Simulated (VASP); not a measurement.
## MnSb with r2SCAN + rVV10: from relaxation to properties

What structure does MnSb take at this level, and what are its properties? The steps: magnetic start: ferromagnetic, magnetic start: antiferromagnetic within the cell, magnetic start: antiferromagnetic, q = (0, 0, 1/2), magnetic start: antiferromagnetic, q = (1/2, 1/2, 1/2), magnetic start: antiferromagnetic, q = (1/2, 1/2, 0), the orders side by side, relaxing cell and atoms (r2SCAN + rVV10), single point with fields (r2SCAN + rVV10), bands along the symmetry lines (r2SCAN + rVV10), total and projected DOS (r2SCAN + rVV10), volume scan with r2SCAN + rVV10, fit for r2SCAN + rVV10 and electric field gradients (r2SCAN + rVV10). The start is a cell from a database of measured crystal structures.

Method: r2SCAN with rVV10, spin-polarised from a ferromagnetic start; plane waves and PAW (Mn_pv, Sb), in the first sound run; inputs show where later runs differ, in VASP 6.6.1.

Most raw output is cut from this account.

The database entry behind the starting cell differs from later determinations by our own check (a about 0.5 % long), so it need not match the best structure at ambient conditions.

### Step 1. Starting point

It takes space group P6_3/mmc (No. 194, hexagonal). The conventional cell has a = 4.150 Å, b = 4.150 Å, c = 5.780 Å, α = 90.00°, β = 90.00°, γ = 120.00°. Mn has 6 Sb at 2.80 Å and 2 Mn at 2.89 Å nearest. Nearest to Sb lie 6 Mn at 2.80 Å. Farther neighbours are not listed.

Coordinates:

```cif
data_structure
_symmetry_space_group_name_H-M 'P 1'
_symmetry_Int_Tables_number 1
_cell_length_a 4.1500
_cell_length_b 4.1500
_cell_length_c 5.7800
_cell_angle_alpha 90.000
_cell_angle_beta 90.000
_cell_angle_gamma 120.000
_cell_volume 86.21
loop_
_atom_site_label
_atom_site_type_symbol
_atom_site_fract_x
_atom_site_fract_y
_atom_site_fract_z
_atom_site_occupancy
Mn1 Mn 0.00000 0.00000 0.00000 1
Mn2 Mn 0.00000 0.00000 0.50000 1
Sb3 Sb 0.33333 0.66667 0.25000 1
Sb4 Sb 0.66667 0.33333 0.75000 1
```

### Step 2. Magnetic start: ferromagnetic

The properties of a magnet depend on its order, so a few collinear patterns are compared first on the cell as listed, beginning with all moments parallel. r2SCAN adds the kinetic-energy density, costs more than a GGA and is run with LASPH. LUSE_VDW switches on a nonlocal correlation term for dispersion.

Contents of INCAR:

```
SYSTEM = MnSb
PREC = Accurate
ENCUT = 400
EDIFF = 1E-06
NELM = 100
ISMEAR = 0
SIGMA = 0.05
LREAL = .FALSE.
ALGO = Normal
METAGGA = R2SCAN
LUSE_VDW = .TRUE.
IVDW_NL = 2
BPARAM = 11.95
CPARAM = 0.0093
LASPH = .TRUE.
NBANDS = 31
ISPIN = 2
MAGMOM = 4 4 0 0
LMAXMIX = 4
LORBIT = 11
LWAVE = .FALSE.
LCHARG = .FALSE.
KPAR = 8
ISIF = 2
```

Contents of POSCAR:

```
MnSb
1.0
    4.1500000000      0.0000000000      0.0000000000
   -2.0750000000      3.5940054257      0.0000000000
    0.0000000000      0.0000000000      5.7800000000
Mn Sb
2 2
Direct
    0.0000000000      0.0000000000      0.0000000000
    0.0000000000      0.0000000000      0.5000000000
    0.3333333333      0.6666666667      0.2500000000
    0.6666666667      0.3333333333      0.7500000000
```

Contents of KPOINTS:

```
Automatic mesh
0
Gamma
6 6 4
0 0 0
```

The projector-augmented-wave data sets are Mn_pv and Sb (PBE family, release 64).

Command:

```sh
> mpirun -np 8 vasp_std
```

Elapsed: 2.8 min, on 8 MPI ranks of Intel Xeon Platinum 8175M at 2.50GHz (Skylake/Cascade Lake), shared host; peak memory 3.1 GiB.

The k-mesh is coarse for a metal. The PAW data sets were made with PBE, which is usual practice but a small mismatch for other functionals.

Numbers from this step:

| Property | Result |
| --- | --- |
| SCF cycles | 17 |
| electrons | 36 |
| bands | 31 |
| irreducible k-points | 21 |
| symmetry operations | 24 |
| free energy (TOTEN) | -81.0056 eV |
| energy at zero smearing | -81.0050 eV |
| Fermi energy | 7.835 eV |
| pressure | -1.639 GPa |
| moment of the cell, from the last line of the log | 7.319 μB |
| metallic, judged on the points sampled | yes |

Spin moment in the PAW sphere by atom:

| atom | spin moment in the PAW sphere (μB) |
| --- | --- |
| Mn1 | 3.80 |
| Mn2 | 3.80 |
| Sb3 | -0.19 |
| Sb4 | -0.19 |

The run ends ferromagnetic with a largest moment of 3.80 μB, and the mesh shows no gap.

### Step 3. Magnetic start: antiferromagnetic within the cell

This step: r2SCAN with rVV10, spin-polarised from an antiferromagnetic start; plane waves and PAW (Mn_pv, Sb) (VASP 6.6.1).

Next, a pattern with opposite moments.

Changes to INCAR since step 2:

```diff
@@ -15,5 +15,5 @@
 LASPH = .TRUE.
-NBANDS = 31
+NBANDS = 26
 ISPIN = 2
-MAGMOM = 4 4 0 0
+MAGMOM = 4 -4 0 0
 LMAXMIX = 4
```

POSCAR is that of step 2.

KPOINTS is that of step 2.

Command:

```sh
> mpirun -np 8 vasp_std
```

Wall time 3 min (8 MPI ranks); peak memory 3 GiB; 22 min of CPU time.

This step gave:

| Property | Result |
| --- | --- |
| SCF cycles | 19 |
| bands | 26 |
| free energy (TOTEN) | -80.7016 eV |
| energy at zero smearing | -80.6991 eV |
| Fermi energy | 7.597 eV |
| pressure | -1.545 GPa |

Spin moment in the PAW sphere by atom:

| atom | spin moment in the PAW sphere (μB) |
| --- | --- |
| Mn1 | 3.80 |
| Mn2 | -3.80 |
| Sb3 | 0.00 |
| Sb4 | 0.00 |

The energy lies +76.5 meV an atom from the first pattern. The run ends antiferromagnetic with a largest moment of 3.80 μB, and the mesh shows no gap.

### Step 4. Magnetic start: antiferromagnetic, q = (0, 0, 1/2)

System of this step: MnSb. The structure is hexagonal, space group P6_3/mmc (No. 194). Conventional cell: a = 4.150 Å, b = 4.150 Å, c = 5.780 Å, α = 90.00°, β = 90.00°, γ = 120.00°. Nearest to Mn lie 6 Sb at 2.80 Å and 2 Mn at 2.89 Å. Nearest to Sb lie 6 Mn at 2.80 Å. Farther neighbours are not listed.

Next, a pattern with opposite moments, which needs a doubled cell; q is given in the reciprocal vectors of the primitive cell.

Changes to INCAR since step 3:

```diff
@@ -15,5 +15,5 @@
 LASPH = .TRUE.
-NBANDS = 26
+NBANDS = 48
 ISPIN = 2
-MAGMOM = 4 -4 0 0
+MAGMOM = 4 -4 4 -4 0 0 0 0
 LMAXMIX = 4
```

Contents of POSCAR:

```
MnSb
1.0
    4.1500000000      0.0000000000      0.0000000000
   -2.0750000000      3.5940054257      0.0000000000
    0.0000000000      0.0000000000     11.5600000000
Mn Sb
4 4
Direct
    0.0000000000      0.0000000000      0.0000000000
    0.0000000000      0.0000000000      0.5000000000
    0.0000000000      0.0000000000      0.2500000000
    0.0000000000      0.0000000000      0.7500000000
    0.3333333333      0.6666666667      0.1250000000
    0.3333333333      0.6666666667      0.6250000000
    0.6666666667      0.3333333333      0.3750000000
    0.6666666667      0.3333333333      0.8750000000
```

Contents of KPOINTS:

```
Automatic mesh
0
Gamma
6 6 2
0 0 0
```

Command:

```sh
> mpirun -np 8 vasp_std
```

It took 7.1 min on 8 MPI ranks; peak memory 4.8 GiB; 53 min of CPU time.

This step gave:

```yaml
scf_cycles: 21
electrons: 72
bands: 48
irreducible_k_points: 14
symmetry_operations: 12
free_energy_toten: -161.7356 eV
energy_at_zero_smearing: -161.7327 eV
fermi_energy: 7.846 eV
pressure: -1.589 GPa
```

Spin moment in the PAW sphere by atom:

| atom | spin moment in the PAW sphere (μB) |
| --- | --- |
| Mn1 | 3.82 |
| Mn2 | -3.82 |
| Mn3 | 3.82 |
| Mn4 | -3.82 |
| Sb5 | -0.19 |
| Sb6 | 0.19 |
| Sb7 | 0.00 |
| Sb8 | 0.00 |

Force by atom:

| atom | x (eV/Å) | y (eV/Å) | z (eV/Å) | size |
| --- | --- | --- | --- | --- |
| Mn1 | 0.000 | 0.000 | -0.321 | 0.321 |
| Mn2 | 0.000 | 0.000 | -0.321 | 0.321 |
| Mn3 | 0.000 | 0.000 | 0.321 | 0.321 |
| Mn4 | 0.000 | 0.000 | 0.321 | 0.321 |
| Sb5 | 0.000 | 0.000 | 0.000 | 0.000 |
| Sb6 | 0.000 | 0.000 | 0.000 | 0.000 |
| Sb7 | 0.000 | 0.000 | 0.000 | 0.000 |
| Sb8 | 0.000 | 0.000 | 0.000 | 0.000 |

The energy lies +34.7 meV an atom from the first pattern. The run ends antiferromagnetic with a largest moment of 3.82 μB, and the mesh shows no gap.

### Step 5. Magnetic start: antiferromagnetic, q = (1/2, 1/2, 1/2)

INCAR is that of step 4.

Contents of POSCAR:

```
MnSb
1.0
    8.3000000000      0.0000000000      0.0000000000
    2.0750000000      3.5940054257      0.0000000000
    4.1500000000      0.0000000000      5.7800000000
Mn Sb
4 4
Direct
    0.0000000000      0.0000000000      0.0000000000
    0.5000000000      0.0000000000      0.0000000000
    0.7500000000      0.0000000000      0.5000000000
    0.2500000000      0.0000000000      0.5000000000
    0.7083333333      0.6666666667      0.2500000000
    0.2083333333      0.6666666667      0.2500000000
    0.7916666667      0.3333333333      0.7500000000
    0.2916666667      0.3333333333      0.7500000000
```

Contents of KPOINTS:

```
Automatic mesh
0
Gamma
6 6 6
0 0 0
```

Command:

```sh
> mpirun -np 8 vasp_std
```

Wall time 11 min (8 MPI ranks); peak memory 6.7 GiB.

This step gave:

* SCF cycles: 16
* irreducible k-points: 46
* symmetry operations: 4
* free energy (TOTEN): -161.5074 eV
* energy at zero smearing: -161.5050 eV
* Fermi energy: 7.668 eV
* pressure: -0.9094 GPa

Spin moment in the PAW sphere by atom:

| atom | spin moment in the PAW sphere (μB) |
| --- | --- |
| Mn1 | 3.79 |
| Mn2 | -3.79 |
| Mn3 | 3.79 |
| Mn4 | -3.79 |
| Sb5 | -0.08 |
| Sb6 | 0.08 |
| Sb7 | 0.00 |
| Sb8 | 0.00 |

Force by atom:

| atom | x (eV/Å) | y (eV/Å) | z (eV/Å) | size |
| --- | --- | --- | --- | --- |
| Mn1 | -0.155 | 0.090 | -0.114 | 0.212 |
| Mn2 | -0.155 | 0.090 | -0.114 | 0.212 |
| Mn3 | -0.155 | 0.090 | 0.114 | 0.212 |
| Mn4 | -0.155 | 0.090 | 0.114 | 0.212 |
| Sb5 | 0.083 | -0.048 | 0.000 | 0.096 |
| Sb6 | 0.083 | -0.048 | 0.000 | 0.096 |
| Sb7 | 0.227 | -0.131 | 0.000 | 0.263 |
| Sb8 | 0.227 | -0.131 | 0.000 | 0.263 |

The energy lies +63.1 meV an atom from the first pattern. The run ends antiferromagnetic with a largest moment of 3.79 μB, and the mesh shows no gap.

### Step 6. Magnetic start: antiferromagnetic, q = (1/2, 1/2, 0)

INCAR is that of step 5.

Contents of POSCAR:

```
MnSb
1.0
    8.3000000000      0.0000000000      0.0000000000
    2.0750000000      3.5940054257      0.0000000000
    0.0000000000      0.0000000000      5.7800000000
Mn Sb
4 4
Direct
    0.0000000000      0.0000000000      0.0000000000
    0.5000000000      0.0000000000      0.0000000000
    0.0000000000      0.0000000000      0.5000000000
    0.5000000000      0.0000000000      0.5000000000
    0.8333333333      0.6666666667      0.2500000000
    0.3333333333      0.6666666667      0.2500000000
    0.1666666667      0.3333333333      0.7500000000
    0.6666666667      0.3333333333      0.7500000000
```

Contents of KPOINTS:

```
Automatic mesh
0
Gamma
6 6 4
0 0 0
```

Command:

```sh
> mpirun -np 8 vasp_std
```

Wall time 8.6 min (8 MPI ranks); peak memory 6.2 GiB.

At this level the cell is under a tension of 2.4 GPa, so at these settings it is away from equilibrium.

Numbers from this step:

- irreducible k-points: 48
- symmetry operations: 8
- free energy (TOTEN): -161.3612 eV
- energy at zero smearing: -161.3577 eV
- Fermi energy: 7.678 eV
- pressure: -2.418 GPa

Spin moment in the PAW sphere by atom:

| atom | spin moment in the PAW sphere (μB) |
| --- | --- |
| Mn1 | 3.72 |
| Mn2 | -3.72 |
| Mn3 | 3.72 |
| Mn4 | -3.72 |
| Sb5 | -0.03 |
| Sb6 | 0.03 |
| Sb7 | -0.03 |
| Sb8 | 0.03 |

The energy lies +81.5 meV an atom from the first pattern. The run ends antiferromagnetic with a largest moment of 3.72 μB, and the mesh shows no gap.

### Step 7. The orders side by side

This step: collinear orders at r2SCAN; plane waves and PAW (VASP 6.6.1).

Derived from the runs above.

Patterns, by row:

| start | atoms | energy less that of the first (meV/atom) | largest site moment (μB) | end state |
| --- | --- | --- | --- | --- |
| ferromagnetic | 4 | 0 | 3.8 | ferromagnetic |
| antiferromagnetic within the cell | 4 | 76.5 | 3.8 | antiferromagnetic |
| antiferromagnetic, q = (0, 0, 1/2) | 8 | 34.7 | 3.82 | antiferromagnetic |
| antiferromagnetic, q = (1/2, 1/2, 1/2) | 8 | 63.1 | 3.79 | antiferromagnetic |
| antiferromagnetic, q = (1/2, 1/2, 0) | 8 | 81.5 | 3.72 | antiferromagnetic |

The session goes on in the lowest magnetic state found: ferromagnetic. So wide a spread can hold unlike occupations of d or f shells as well as the order. The patterns fill cells of other size, so they are sampled unlike, which blurs small differences between them. The next one lies 34.7 meV an atom higher.

### Step 8. Relaxing cell and atoms (r2SCAN + rVV10)

This step: r2SCAN with rVV10, spin-polarised from a ferromagnetic start; plane waves and PAW (Mn_pv, Sb) (VASP 6.6.1).

System of this step: MnSb. The structure is hexagonal, space group P6_3/mmc (No. 194). The conventional cell has a = 4.150 Å, b = 4.150 Å, c = 5.780 Å, α = 90.00°, β = 90.00°, γ = 120.00°. Nearest to Mn lie 6 Sb at 2.80 Å and 2 Mn at 2.89 Å. Sb has 6 Mn at 2.80 Å nearest. Farther neighbours are not listed.

Properties are meant for the cell that this level of theory prefers, so cell and atoms are relaxed first (ISIF = 3) until forces and stress are small; EDIFFG sets the threshold.

Changes to INCAR since step 6:

```diff
@@ -15,5 +15,5 @@
 LASPH = .TRUE.
-NBANDS = 48
+NBANDS = 31
 ISPIN = 2
-MAGMOM = 4 -4 4 -4 0 0 0 0
+MAGMOM = 3.8 3.8 -0.19 -0.19
 LMAXMIX = 4
@@ -23,2 +23,5 @@
 KPAR = 8
-ISIF = 2
+IBRION = 2
+NSW = 60
+ISIF = 3
+EDIFFG = -0.01
```

Contents of POSCAR:

```
MnSb
1.0
    4.1500000000      0.0000000000      0.0000000000
   -2.0750000000      3.5940054257      0.0000000000
    0.0000000000      0.0000000000      5.7800000000
Mn Sb
2 2
Direct
    0.0000000000      0.0000000000      0.0000000000
    0.0000000000      0.0000000000      0.5000000000
    0.3333333333      0.6666666667      0.2500000000
    0.6666666667      0.3333333333      0.7500000000
```

Contents of KPOINTS:

```
Automatic mesh
0
Gamma
7 7 5
0 0 0
```

Command:

```sh
> mpirun -np 8 vasp_std
```

Elapsed: 11 min, on 8 MPI ranks; peak memory 3.2 GiB.

The magnetic order is the lowest of the few collinear ones that converged above; longer or canted patterns were not tried. The run keeps the 24 symmetry operations of its start, so it cannot find a distortion of lower symmetry.

The steps of the relaxation:

| step | energy less that of the first step (eV) | largest force (eV/Å) | pressure (GPa) | volume (Å³) |
| --- | --- | --- | --- | --- |
| 1 | 0.0000 | 0.0000 | -0.64 | 86.21 |
| 2 | -0.0020 | 0.0000 | 0.24 | 85.14 |
| 3 | -0.0021 | 0.0000 | 0.09 | 85.34 |
| 4 | -0.0021 | 0.0000 | 0.04 | 85.39 |
| 5 | -0.0022 | 0.0000 | 0.03 | 85.43 |
| 6 | -0.0023 | 0.0000 | -0.02 | 85.53 |

| conventional cell, symmetrised | before | after | change |
| --- | --- | --- | --- |
| a (Å) | 4.150 | 4.128 | -0.5 % |
| b (Å) | 4.150 | 4.128 | -0.5 % |
| c (Å) | 5.780 | 5.797 | +0.3 % |
| volume (Å³/atom) | 21.55 | 21.38 | -0.8 % |

Final coordinates:

```xyz
4
Lattice="4.1275 0.0000 0.0000 -2.0638 3.5746 0.0000 0.0000 0.0000 5.7967" Properties=species:S:1:pos:R:3 pbc="T T T"
Mn    0.0000    0.0000    0.0000
Mn    0.0000    0.0000    2.8983
Sb    0.0000    2.3830    1.4492
Sb    2.0638    1.1915    4.3475
```

This step gave:

```
electrons                                         : 36
bands                                             : 31
irreducible k-points                              : 24
symmetry operations                               : 24
free energy (TOTEN)                               : -81.0207 eV
energy at zero smearing                           : -81.0198 eV
Fermi energy                                      : 7.864 eV
pressure                                          : -0.01894 GPa
moment of the cell, from the last line of the log : 7.506 μB
SCF cycles over all ionic steps                   : 62
```

Spin moment in the PAW sphere by atom:

| atom | spin moment in the PAW sphere (μB) |
| --- | --- |
| Mn1 | 3.85 |
| Mn2 | 3.85 |
| Sb3 | -0.17 |
| Sb4 | -0.17 |

It ends with forces that vanish by symmetry and a pressure of -0.02 GPa.

### Step 9. Single point with fields (r2SCAN + rVV10)

A single point on the relaxed cell gives a clean self-consistent state, with density, ELF and potential written out.

Changes to INCAR since step 8:

```diff
@@ -21,7 +21,5 @@
 LWAVE = .FALSE.
-LCHARG = .FALSE.
-KPAR = 8
-IBRION = 2
-NSW = 60
-ISIF = 3
-EDIFFG = -0.01
+LCHARG = .TRUE.
+ISIF = 2
+LELF = .TRUE.
+LVHAR = .TRUE.
```

Contents of POSCAR:

```
MnSb
1.0
    4.1275446593      0.0000000000      0.0000000000
   -2.0637723296      3.5745585302      0.0000000000
    0.0000000000      0.0000000000      5.7966836512
Mn Sb
2 2
Direct
    0.0000000000      0.0000000000      0.0000000000
    0.0000000000      0.0000000000      0.5000000000
    0.3333333333      0.6666666667      0.2500000000
    0.6666666667      0.3333333333      0.7500000000
```

Contents of KPOINTS:

```
Automatic mesh
0
Gamma
8 8 5
0 0 0
```

Command:

```sh
> mpirun -np 8 vasp_std
```

Wall time 1.9 min (8 MPI ranks); peak memory 1.4 GiB; 15 min of CPU time.

With spin, VASP writes an ELF for each channel.

This step gave:

- SCF cycles: 19
- bands: 32
- irreducible k-points: 30
- free energy (TOTEN): -81.0183 eV
- energy at zero smearing: -81.0171 eV
- Fermi energy: 7.900 eV
- pressure: -0.8324 GPa
- moment of the cell, from the last line of the log: 7.319 μB

Spin moment in the PAW sphere by atom:

| atom | spin moment in the PAW sphere (μB) |
| --- | --- |
| Mn1 | 3.80 |
| Mn2 | 3.80 |
| Sb3 | -0.18 |
| Sb4 | -0.18 |

Valence electrons inside each PAW sphere by angular momentum. Sphere charges, by row:

| atom | s (e) | p (e) | d (e) | tot (e) |
| --- | --- | --- | --- | --- |
| Mn1 | 0.295 | 6.224 | 4.975 | 11.49 |
| Mn2 | 0.295 | 6.224 | 4.975 | 11.49 |
| Sb3 | 1.126 | 1.314 | 0.04 | 2.48 |
| Sb4 | 1.126 | 1.314 | 0.04 | 2.48 |

Spin density in the ac plane at fractional y = 0.000, with atoms of Mn within 0.2 Å of it.

Ten even steps from '0' (0.0 e/Å³) to '9' (5.6 e/Å³), each cell a mean:
```
74100000000025
21000000000002
00000000000000
00000000000000
00000000000000
00000000000000
00000000000000
32000000000012
85100000000026
96100000000037
53000000000013
10000000000000
00000000000000
00000000000000
00000000000000
00000000000000
10000000000001
63100000000014
96100000000037
```
Columns run along a (4.1 Å), rows up along c (5.8 Å). Atoms in or near the plane, at fractional coordinates: Mn at (0.00, 0.00), Mn at (0.00, 0.50).

Valence density in the ac plane at fractional y = 0.000, with atoms of Mn within 0.2 Å of it. It is the smooth field of the valence electrons, not physical close to the nuclei.

Ten steps, logarithmic in the rise over the least value, from '0' (0 e/Å³) to '9' (16 e/Å³), each cell a mean:
```
98520000001278
76310000000146
32100000000112
11000011100001
00000111100000
11000011000011
43110000000123
76310000000257
98520000001379
99620000001379
87420000001268
54210000000135
21100000000011
00000011100000
00000011100000
22100000000012
65210000000135
98520000001268
99620000001379
```
Columns run along a (4.1 Å), rows up along c (5.8 Å). Atoms in or near the plane, at fractional coordinates: Mn at (0.00, 0.00), Mn at (0.00, 0.50).

Electrostatic potential energy in the ac plane at fractional y = 0.000, with atoms of Mn within 0.2 Å of it. With pseudopotentials it is smooth inside the atoms' cores, unlike the true potential.

Values in eV, 19 rows by 14 columns, each cell a mean:
```
-49 -46 -30 -11  -1   1   2   2   1   0  -3 -16 -38 -47
-39 -34 -19  -6  -1   0   1   0   1   0  -2  -8 -26 -36
-17 -13  -4  -1   0  -1  -2  -2  -1   0   0  -2  -7 -14
 -3  -2   0   0   0  -2  -3  -4  -3  -1   0   0  -1  -2
 -1   0   1   1   0  -2  -4  -4  -3  -2   0   1   0   0
 -3  -2  -1   0   0  -2  -3  -4  -3  -1   0   0  -1  -3
-22 -17  -7  -2   0   0  -1  -2  -1   0  -1  -2 -11 -19
-41 -36 -21  -6  -1   0   1   1   1   0  -2  -9 -28 -38
-50 -47 -31 -13  -1   1   2   2   1   0  -4 -18 -39 -49
-50 -48 -33 -14  -1   1   2   2   2   0  -4 -19 -40 -49
-46 -41 -26  -9  -1   1   1   1   1   0  -3 -13 -33 -43
-29 -24 -11  -3   0   0  -1  -1   0   0  -1  -4 -16 -26
 -8  -6  -2   0   0  -1  -3  -3  -2  -1   0  -1  -3  -6
 -1  -1   0   1   0  -2  -4  -4  -3  -2   0   1   0  -1
 -1  -1   0   1   0  -2  -4  -4  -3  -1   0   1   0  -1
-11  -8  -3  -1   0  -1  -2  -3  -2  -1   0  -1  -4  -9
-31 -27 -13  -3  -1   0   0   0   0   0  -1  -5 -19 -28
-48 -43 -28 -10  -1   1   1   1   1   0  -3 -14 -35 -45
-50 -49 -33 -14  -1   1   2   2   2   0  -4 -19 -41 -49
```
Columns run along a (4.1 Å; values clipped at the 3rd and 97th percentile), rows up along c (5.8 Å). Atoms in or near the plane, at fractional coordinates: Mn at (0.00, 0.00), Mn at (0.00, 0.50).

In this run the pressure is -0.83 GPa, with stress components up to 1.20 GPa and forces up to 0.000 eV/Å, which can come from another mesh, basis or smearing than the relaxation's or from a relaxation that stopped early.

(Part 1 of 3 ends here.)

[Lines on the potential files, build, host, timing and source positions are cut from VASP's logs without a mark.]

[Logs are printed without paths, hosts, clocks, repeated set-up lines and the standing remarks that a program may print on its own settings, such as how far it seeks lower states.]

[Hosts, paths, dates, database ids (printed as entryN), source tags and the programs' standing remarks are cut or masked in the printed files.]

[A measured line is paired with the nearest computed mode of its activity, which favours agreement.]

[In band tables of VASP the shares of atoms and orbitals are scaled to a sum of 1 inside the atoms' spheres.]
